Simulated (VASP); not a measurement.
# Mo18S37 (a cell with a defect) in VASP: single point with PBE

Aim: the single point of Mo18S37 (a cell with a defect) with PBE.

Everything below comes from runs of VASP 6.6.1. Logs are shortened: lines on timing, memory, paths and dates and some standing lists are left out, and cuts for length are marked.

### Step 1. The cell of the first run

The cell holds a defect, 55 atoms: a = 9.367 Å, b = 9.367 Å, c = 12.083 Å, α = 90.00°, β = 90.00°, γ = 120.00°.

### Step 2. Single point, PBE, collinear spin

INCAR reads:

```
SYSTEM = Mo18S37
ALGO = Normal ; EDIFF = 1E-6
ENCUT = 400 ; GGA = PE
GGA_COMPAT = .False. ; ISIF = 2
ISMEAR = -1 ; ISPIN = 2
LASPH = .True. ; LCHARG = .True.
LELF = .True. ; LMAXMIX = 4
LORBIT = 11 ; LREAL = Auto
LVHAR = .True. ; LWAVE = .False.
MAGMOM = 0 0 0.19 0 0 0.19 -0.01 0.02 0 0 0 0.02 0.02 -0.01 0.02 0 0 0 0.01 0.01 0.01 0.01 0 0 0 0.01 0 0 0.01 0 0 0 0 0 0 0 0 0.05 0 0 0 0 0 0 0 0 0 0 0 0 0 0 0.05 0 0.18 ; NBANDS = 274
NELECT = 475.0 ; NELM = 200
NUPDOWN = 1.0 ; PREC = Accurate
SIGMA = 0.01
```

KPOINTS reads:

```
k-points
0
Gamma
  1 1 1
  0 0 0
```

POSCAR reads:

```
Mo18S37
1.0
    9.3669867963      0.0000000847      0.0000000000
   -4.6834934715      8.1120484801      0.0000000000
    0.0000000000      0.0000000000     12.0827026882
Mo S
18 37
Direct
    0.2326328137      0.1154243203      0.2556961872
    0.1016922341      0.2184582799      0.7432044612
    0.2323767671      0.4468100634      0.2595504634
    0.1017267928      0.5529649075      0.7429786556
    0.2325844492      0.7809488156      0.2559516327
    0.1019186322      0.8870629509      0.7393396336
    0.5664073248      0.1153674485      0.2560264276
    0.4326807082      0.2166475338      0.7375259159
    0.5684172426      0.4481422581      0.2587967391
    0.4340092562      0.5527853024      0.7389465536
    0.5678926544      0.7832850728      0.2581578739
    0.4321055682      0.8873450828      0.7365742754
    0.9015778585      0.1171830258      0.2613772010
    0.7678829745      0.2185223740      0.7428710348
    0.9021791474      0.4465119799      0.2623458649
    0.7663902877      0.5505982007      0.7407397974
    0.9003057082      0.7810973556      0.2599611515
    0.7658487039      0.8857014719      0.7401190102
    0.2103166598      0.1081194672      0.6100327930
    0.1239851870      0.2257268449      0.3888558285
    0.2132576546      0.1076192665      0.8724854315
    0.1209720048      0.2261777679      0.1264246961
    0.2093714113      0.4400887085      0.6118229689
    0.1260250097      0.5614452136      0.3894462061
    0.2137072593      0.4425710100      0.8730758807
    0.1214571806      0.5565694497      0.1272016310
    0.2082751304      0.7724290186      0.6094692164
    0.1249616384      0.8938314624      0.3871069298
    0.2128074123      0.7773223813      0.8717292622
    0.1206421145      0.8913285745      0.1258413051
    0.5490571060      0.1109296910      0.6085403605
    0.4540525530      0.2236941939      0.3867008168
    0.5427599192      0.1072238492      0.8710857821
    0.4566474037      0.2271734532      0.1253676749
    0.5452742504      0.4412584800      0.6092506171
    0.4564251731      0.5594326297      0.3878823240
    0.5413295698      0.4378296985      0.8687599695
    0.4594854100      0.5606955755      0.1275008417
    0.5449887926      0.7757649186      0.6082463969
    0.4539674330      0.8936495477      0.3866385771
    0.5392160938      0.7778388632      0.8662933502
    0.4563696228      0.8923954686      0.1256907441
    0.8802681782      0.1101815137      0.6122091224
    0.7852171138      0.2229217370      0.3903668482
    0.8776769544      0.1067273111      0.8735128157
    0.7915133490      0.2266281877      0.1278127438
    0.8803672506      0.4402584127      0.6122742095
    0.7893155527      0.5581216219      0.3906668526
    0.8779260747      0.4414880642      0.8732140740
    0.7950612148      0.5560368999      0.1326421848
    0.8778807931      0.7744577884      0.6110526361
    0.7890291108      0.8926053576      0.3896466273
    0.8745346407      0.7730214390      0.8715447559
    0.7929052183      0.8959634218      0.1300876975
    0.6672650080      0.6669209830     -0.0006088611
```

Potentials or basis: VASP PAW PBE potentials, release 64 (Mo_sv, S).

On the command line:

```
$ cat potpaw_PBE.64/Mo_sv/POTCAR potpaw_PBE.64/S/POTCAR > POTCAR
$ mpirun -np 1 vasp_gam > vasp.out
```

OUTCAR:

```text
SYSTEM = Mo18S37
   EDIFF = 1E-6
   ENCUT = 400
   GGA = PE
   ISIF = 2
   ISMEAR = -1
   ISPIN = 2
   LASPH = .True.
   LORBIT = 11
   LREAL = Auto
   NELECT = 475.0
   NELM = 200
   NUPDOWN = 1.0
   PREC = Accurate

 ion  position               nearest neighbor table
   1  0.233  0.115  0.256-  22 2.39  32 2.39  20 2.40  28 2.40  30 2.40  34 2.40   3 3.11  13 3.11
                            17 3.12   7 3.13   9 3.13   5 3.13
   2  0.102  0.218  0.743-  21 2.39  43 2.39  19 2.40  23 2.40  25 2.40  45 2.40   6 3.11   8 3.11
                            10 3.12  14 3.13  18 3.13   4 3.13
   3  0.232  0.447  0.260-  20 2.38  24 2.38  36 2.39  26 2.40  22 2.41  38 2.44  15 3.09  13 3.09
                             1 3.11   5 3.13   9 3.14  11 3.15
   4  0.102  0.553  0.743-  23 2.39  47 2.39  25 2.39  29 2.39  49 2.40  27 2.40  10 3.11  12 3.11
                             6 3.13  14 3.13  16 3.13   2 3.13
   5  0.233  0.781  0.256-  28 2.39  40 2.39  30 2.39  26 2.39  42 2.40  24 2.40  17 3.11  15 3.11
                             3 3.13   7 3.13  11 3.13   1 3.13
   6  0.102  0.887  0.739-  19 2.38  27 2.38  51 2.39  29 2.40  21 2.41  53 2.44  12 3.09   8 3.09
                             2 3.11   4 3.13  18 3.14  16 3.15
   7  0.566  0.115  0.256-  32 2.39  34 2.39  40 2.39  46 2.39  42 2.40  44 2.41   9 3.11  11 3.12
                            15 3.12   1 3.13   5 3.13  13 3.13
   8  0.433  0.217  0.738-  19 2.37  31 2.38  35 2.39  37 2.39  33 2.40  21 2.41  12 3.08   6 3.09
                             2 3.11  16 3.13  14 3.13  10 3.14
   9  0.568  0.448  0.259-  32 2.39  50 2.39  36 2.39  38 2.40  48 2.40  34 2.41   7 3.11  17 3.11
[... 40 lines left out ...]
  40  0.454  0.894  0.387-   5 2.39  11 2.39   7 2.39
  41  0.539  0.778  0.866-  12 2.35  10 2.39  18 2.39  55 2.52
  42  0.456  0.892  0.126-   7 2.40  11 2.40   5 2.40
  43  0.880  0.110  0.612-  14 2.39  18 2.39   2 2.39
  44  0.785  0.223  0.390-  13 2.38  15 2.38   7 2.41
  45  0.878  0.107  0.874-  14 2.39   2 2.40  18 2.41
  46  0.792  0.227  0.128-   7 2.39  13 2.40  15 2.41
  47  0.880  0.440  0.612-   4 2.39  16 2.39  14 2.39
  48  0.789  0.558  0.391-  15 2.39   9 2.40  17 2.40
  49  0.878  0.441  0.873-  14 2.40  16 2.40   4 2.40
  50  0.795  0.556  0.133-  15 2.35  17 2.39   9 2.39  55 2.52
  51  0.878  0.774  0.611-   6 2.39  18 2.39  16 2.40
  52  0.789  0.893  0.390-  13 2.39  17 2.39  11 2.40
  53  0.875  0.773  0.872-  55 2.28  18 2.40  16 2.40   6 2.44
  54  0.793  0.896  0.130-  17 2.39  11 2.39  13 2.40  55 2.44
  55  0.667  0.667  0.999-  53 2.28  38 2.29  37 2.44  54 2.44  50 2.52  41 2.52

  LATTYP: Found a hexagonal cell.
 ALAT       =     9.3669867963
 C/A-ratio  =     1.2899241721

  Lattice vectors:

 A1 = (   9.3669867963,   0.0000000847,   0.0000000000)
 A2 = (  -4.6834934715,   8.1120484801,   0.0000000000)
 A3 = (   0.0000000000,   0.0000000000,  12.0827026882)

Analysis of symmetry for initial positions (statically):
=====================================================================
 Subroutine PRICEL returns:
 Original cell was already a primitive cell.

 Routine SETGRP: Setting up the symmetry group for a
 hexagonal supercell.

 Subroutine GETGRP returns: Found  1 space group operations
 (whereof  1 operations were pure point group operations)
 out of a pool of 24 trial point group operations.

The static configuration has the point symmetry C_1 .

Analysis of symmetry for dynamics (positions and initial velocities):
=====================================================================
 Subroutine PRICEL returns:
 Original cell was already a primitive cell.

 Routine SETGRP: Setting up the symmetry group for a
 hexagonal supercell.

 Subroutine GETGRP returns: Found  1 space group operations
 (whereof  1 operations were pure point group operations)
 out of a pool of 24 trial point group operations.

The dynamic configuration has the point symmetry C_1 .

Analysis of structural, dynamic, and magnetic symmetry:
=====================================================================
 Subroutine PRICEL returns:
 Original cell was already a primitive cell.

 Routine SETGRP: Setting up the symmetry group for a
 hexagonal supercell.

 Subroutine GETGRP returns: Found  1 space group operations
 (whereof  1 operations were pure point group operations)
[... 180 lines left out ...]
   LSORBIT =      F    spin-orbit coupling
   LASPH  =      T    aspherical Exc in radial PAW
   ENCUT  =  400.0 eV  29.40 Ry    5.42 a.u.  15.28 15.28 19.70*2*pi/ulx,y,z
   NELM   =    200;   NELMIN=  2; NELMDL= -5     # of ELM steps
   EDIFF  = 0.1E-05   stopping-criterion for ELM
   LREAL  =      T    real-space projection
   EDIFFG = 0.1E-04   stopping-criterion for IOM
   NSW    =      0    number of steps for IOM
   IBRION =     -1    ionic relax: 0-MD 1-quasi-New 2-CG
   NFREE  =      0    steps in history (QN), initial steepest desc. (CG)
   ISIF   =      2    stress and relaxation
   ISYM   =      2    0-nonsym 1-usesym 2-fastsym
   POTIM  = 0.5000    time-step for ionic-motion
   TEBEG  =    0.0;   TEEND  =   0.0 temperature during run
   PSTRESS=    0.0 pullay stress
   NELECT =     475.0000    total number of electrons
   NUPDOWN=       1.0000    fix difference up-down
   EMIN   =  10.00;   EMAX   =-10.00  energy-range for DOS
   EFERMI =   0.00;   METHOD = LEGACY
   ISMEAR =    -1;   SIGMA  =   0.01  broadening in eV -4-tet -1-fermi 0-gaus
   EFERMI_NEDOS =   21; number of points for ismear=-14 and -15
   IALGO  =     38    algorithm
   IMIX   =      4    mixing-type and parameters
     AMIX     =   0.40;   BMIX     =  1.00
     AMIX_MAG =   1.60;   BMIX_MAG =  1.00
  volume/ion in A,a.u.               =      16.69       112.65
  Fermi-wavevector in a.u.,A,eV,Ry     =   1.314240  2.483553 23.500330  1.727226
  Thomas-Fermi vector in A             =   2.444506
   LORBIT       =     11    0 simple, 1 ext, 2 COOP (PROOUT), +10 PAW based schemes
   GGA     = PE    functional components
   LHFCALC =     F    Hartree Fock is set to
   AEXX    =    0.0000 exact exchange contribution
   IVDW    =     0    specifies the selected vdW correction
   LEPSILON=     F    determine dielectric tensor
   LRPA    =     F    only Hartree local field effects (RPA)
 spin polarized calculation
  energy-cutoff  :      400.00
  volume of cell :      918.11
 maximum number of plane-waves:      8324
 NGX is ok and might be reduce to    64
   NGX = 31   NGY = 31   NGZ = 39

 number of electron     475.0000014 magnetization       1.0000150

 Free energy of the ion-electron system (eV)
  ---------------------------------------------------
  ext. energy  EPLUGINS =         0.00000000
  ---------------------------------------------------
  free energy    TOTEN  =      -380.68291095 eV

  energy without entropy =     -380.68291095  energy(sigma->0) =     -380.68291095

 E-fermi :   8.9176     XC(G=0): -11.2223

 val. band max:        8.8458016414   @ k =   0.0000   0.0000   0.0000
 cond. band min:       9.1234448621   @ k =   0.0000   0.0000   0.0000
 fundamental gap:      0.2776432207
 Fermi energy:         9.2217878859

 spin component 1

 k-point     1 :       0.0000    0.0000    0.0000
  band No.  band energies     occupation
      1     -52.9693      1.00000
      2     -52.9688      1.00000
      3     -52.9481      1.00000
      4     -52.9476      1.00000
      5     -52.9444      1.00000
      6     -52.9440      1.00000
[... 241 lines left out ...]
    248       9.8634      0.00000
    249       9.9403      0.00000
 Fermi energy:         8.9176429960

 spin component 2

 k-point     1 :       0.0000    0.0000    0.0000
  band No.  band energies     occupation
      1     -52.9707      1.00000
      2     -52.9702      1.00000
      3     -52.9504      1.00000
      4     -52.9499      1.00000
      5     -52.9464      1.00000
      6     -52.9460      1.00000
[... 241 lines left out ...]
    248       9.8972      0.00000
    249       9.9540      0.00000
 [bands above 249 left out]

------------------------ aborting loop because EDIFF is reached ----------------------------------------

  FORCE on cell =-STRESS in cart. coord.  units (eV):
  Direction    XX          YY          ZZ          XY          YZ          ZX
  --------------------------------------------------------------------------------------
  -------------------------------------------------------------------------------------
  Total       60.5947035     61.3119743     53.5127260     -1.4983092      2.1792997      6.4095926
  in kB      105.7427767    106.9944736     93.3841393     -2.6146736      3.8030586     11.1852699
  external PRESSURE =     102.0404632 kB  Pullay stress =       0.0000000 kB

 VOLUME and BASIS-vectors are now :
 -----------------------------------------------------------------------------
  energy-cutoff  :      400.00
  volume of cell :      918.11
      direct lattice vectors                 reciprocal lattice vectors
     9.366986796  0.000000085  0.000000000     0.106757917  0.061636713  0.000000000
    -4.683493472  8.112048480  0.000000000    -0.000000001  0.123273424  0.000000000
     0.000000000  0.000000000 12.082702688     0.000000000  0.000000000  0.082762940

 POSITION                                       TOTAL-FORCE (eV/Angst)
 -----------------------------------------------------------------------------------
      1.63848      0.93633      3.08950         0.306101     -0.161759     -0.170566
     -0.07060      1.77214      8.97992        -0.306635      0.161542      0.172798
      0.08404      3.62454      3.13607         0.217413      0.191015      0.079133
     -1.63693      4.48568      8.97719        -0.185165     -0.134425      0.189780
     -1.47895      6.33509      3.09259         0.187686      0.128759     -0.189667
     -3.19988      7.19590      8.93322        -0.223332     -0.194904     -0.076247
[... 47 lines left out ...]
      3.23089      7.26810      1.57181        -0.124430      0.448537      0.615948
      3.12674      5.41010     12.07535        -0.002064      0.002100      0.003997
 -----------------------------------------------------------------------------------
    total drift:                               -0.001054      0.000792      0.005019

  FREE ENERGIE OF THE ION-ELECTRON SYSTEM (eV)
  ---------------------------------------------------
  free  energy   TOTEN  =      -380.6829109501 eV

  energy  without entropy=     -380.6829109496  energy(sigma->0) =     -380.68291095

 total charge

# of ion       s       p       d       tot
------------------------------------------
    1        2.292   6.227   4.011  12.530
    2        2.292   6.227   4.011  12.530
    3        2.288   6.223   4.038  12.549
    4        2.292   6.228   4.012  12.532
    5        2.292   6.228   4.012  12.532
    6        2.288   6.222   4.038  12.549
[... 47 lines left out ...]
   54        1.387   2.311   0.000   3.697
   55        1.417   2.275   0.000   3.692
--------------------------------------------------
tot         91.953 198.860  72.457 363.271

 magnetization (x)

# of ion       s       p       d       tot
------------------------------------------
    1        0.001  -0.000  -0.002  -0.001
    2        0.001  -0.000  -0.002  -0.001
    3        0.006   0.005   0.208   0.219
    4        0.001  -0.000  -0.003  -0.002
    5        0.001  -0.000  -0.003  -0.002
    6        0.006   0.006   0.212   0.223
[... 47 lines left out ...]
   54        0.000   0.002   0.000   0.002
   55        0.005   0.165   0.000   0.170
--------------------------------------------------
tot          0.057   0.247   0.470   0.773
```

Wall time 32 min (1 thread of Intel Xeon 8259CL, shared host); peak memory 0.91 GiB.

Results:

- Free energy: -380.6829 eV
- Largest force: 0.772 eV/Å
- Net moment: 1.00 μB per cell
- Site moments: Mo -0.00, +0.22, -0.01, +0.02, +0.00 (each value once); S +0.00, +0.01, -0.00, +0.03, +0.17 (each value once) μB
- Valence electrons inside the program's atomic spheres: Mo 12.53, 12.55, 12.57, 12.54 (each value once); S 3.73, 3.72, 3.71, 3.70, 3.69 (each value once)

Forces on the atoms (eV/Å):
```
Mo   0.306 -0.162 -0.171
Mo  -0.307  0.162  0.173
Mo   0.217  0.191  0.079
Mo  -0.185 -0.134  0.190
Mo   0.188  0.129 -0.190
Mo  -0.223 -0.195 -0.076
Mo  -0.051 -0.217 -0.171
Mo  -0.075  0.163 -0.126
Mo   0.092 -0.120 -0.002
Mo  -0.123  0.008  0.027
Mo   0.069 -0.019  0.030
Mo  -0.112  0.037 -0.110
Mo   0.074 -0.163  0.127
Mo   0.055  0.216  0.172
Mo   0.111 -0.035  0.113
Mo  -0.064  0.014 -0.031
Mo   0.120 -0.007 -0.029
Mo  -0.092  0.126  0.003
S    0.039 -0.074  0.377
S   -0.042  0.075 -0.377
S    0.087 -0.009 -0.371
S   -0.085  0.013  0.370
S    0.048 -0.058  0.430
S   -0.030 -0.058 -0.445
S    0.088 -0.016 -0.370
S   -0.087  0.012  0.374
S    0.029  0.059  0.444
S   -0.049  0.056 -0.432
S    0.089 -0.012 -0.375
S   -0.091  0.014  0.368
S    0.033 -0.047  0.505
S   -0.087  0.023 -0.417
S    0.080 -0.038 -0.352
S   -0.065  0.057  0.392
S    0.056  0.001  0.486
S   -0.033  0.050 -0.472
S    0.127 -0.447 -0.612
S   -0.253 -0.133  0.392
S    0.069 -0.060  0.532
S   -0.038  0.002 -0.441
S   -0.024  0.109 -0.395
S   -0.051  0.012  0.346
S    0.084 -0.024  0.418
S   -0.032  0.046 -0.505
S    0.063 -0.057 -0.390
S   -0.078  0.040  0.353
S    0.036 -0.004  0.441
S   -0.070  0.059 -0.532
S    0.049 -0.013 -0.346
S    0.028 -0.110  0.393
S    0.031 -0.051  0.468
S   -0.057 -0.002 -0.486
S    0.261  0.139 -0.398
S   -0.124  0.449  0.616
S   -0.002  0.002  0.004
```

Caveat: the k points lie up to 0.77 Å⁻¹ apart; the cell carries a net charge on a neutralising background, which shifts energy and pressure; the cell is charged against a uniform background, so pressure and absolute levels hang on convention; the total moment is fixed, so each spin has its own Fermi level and the state may be an excited one.
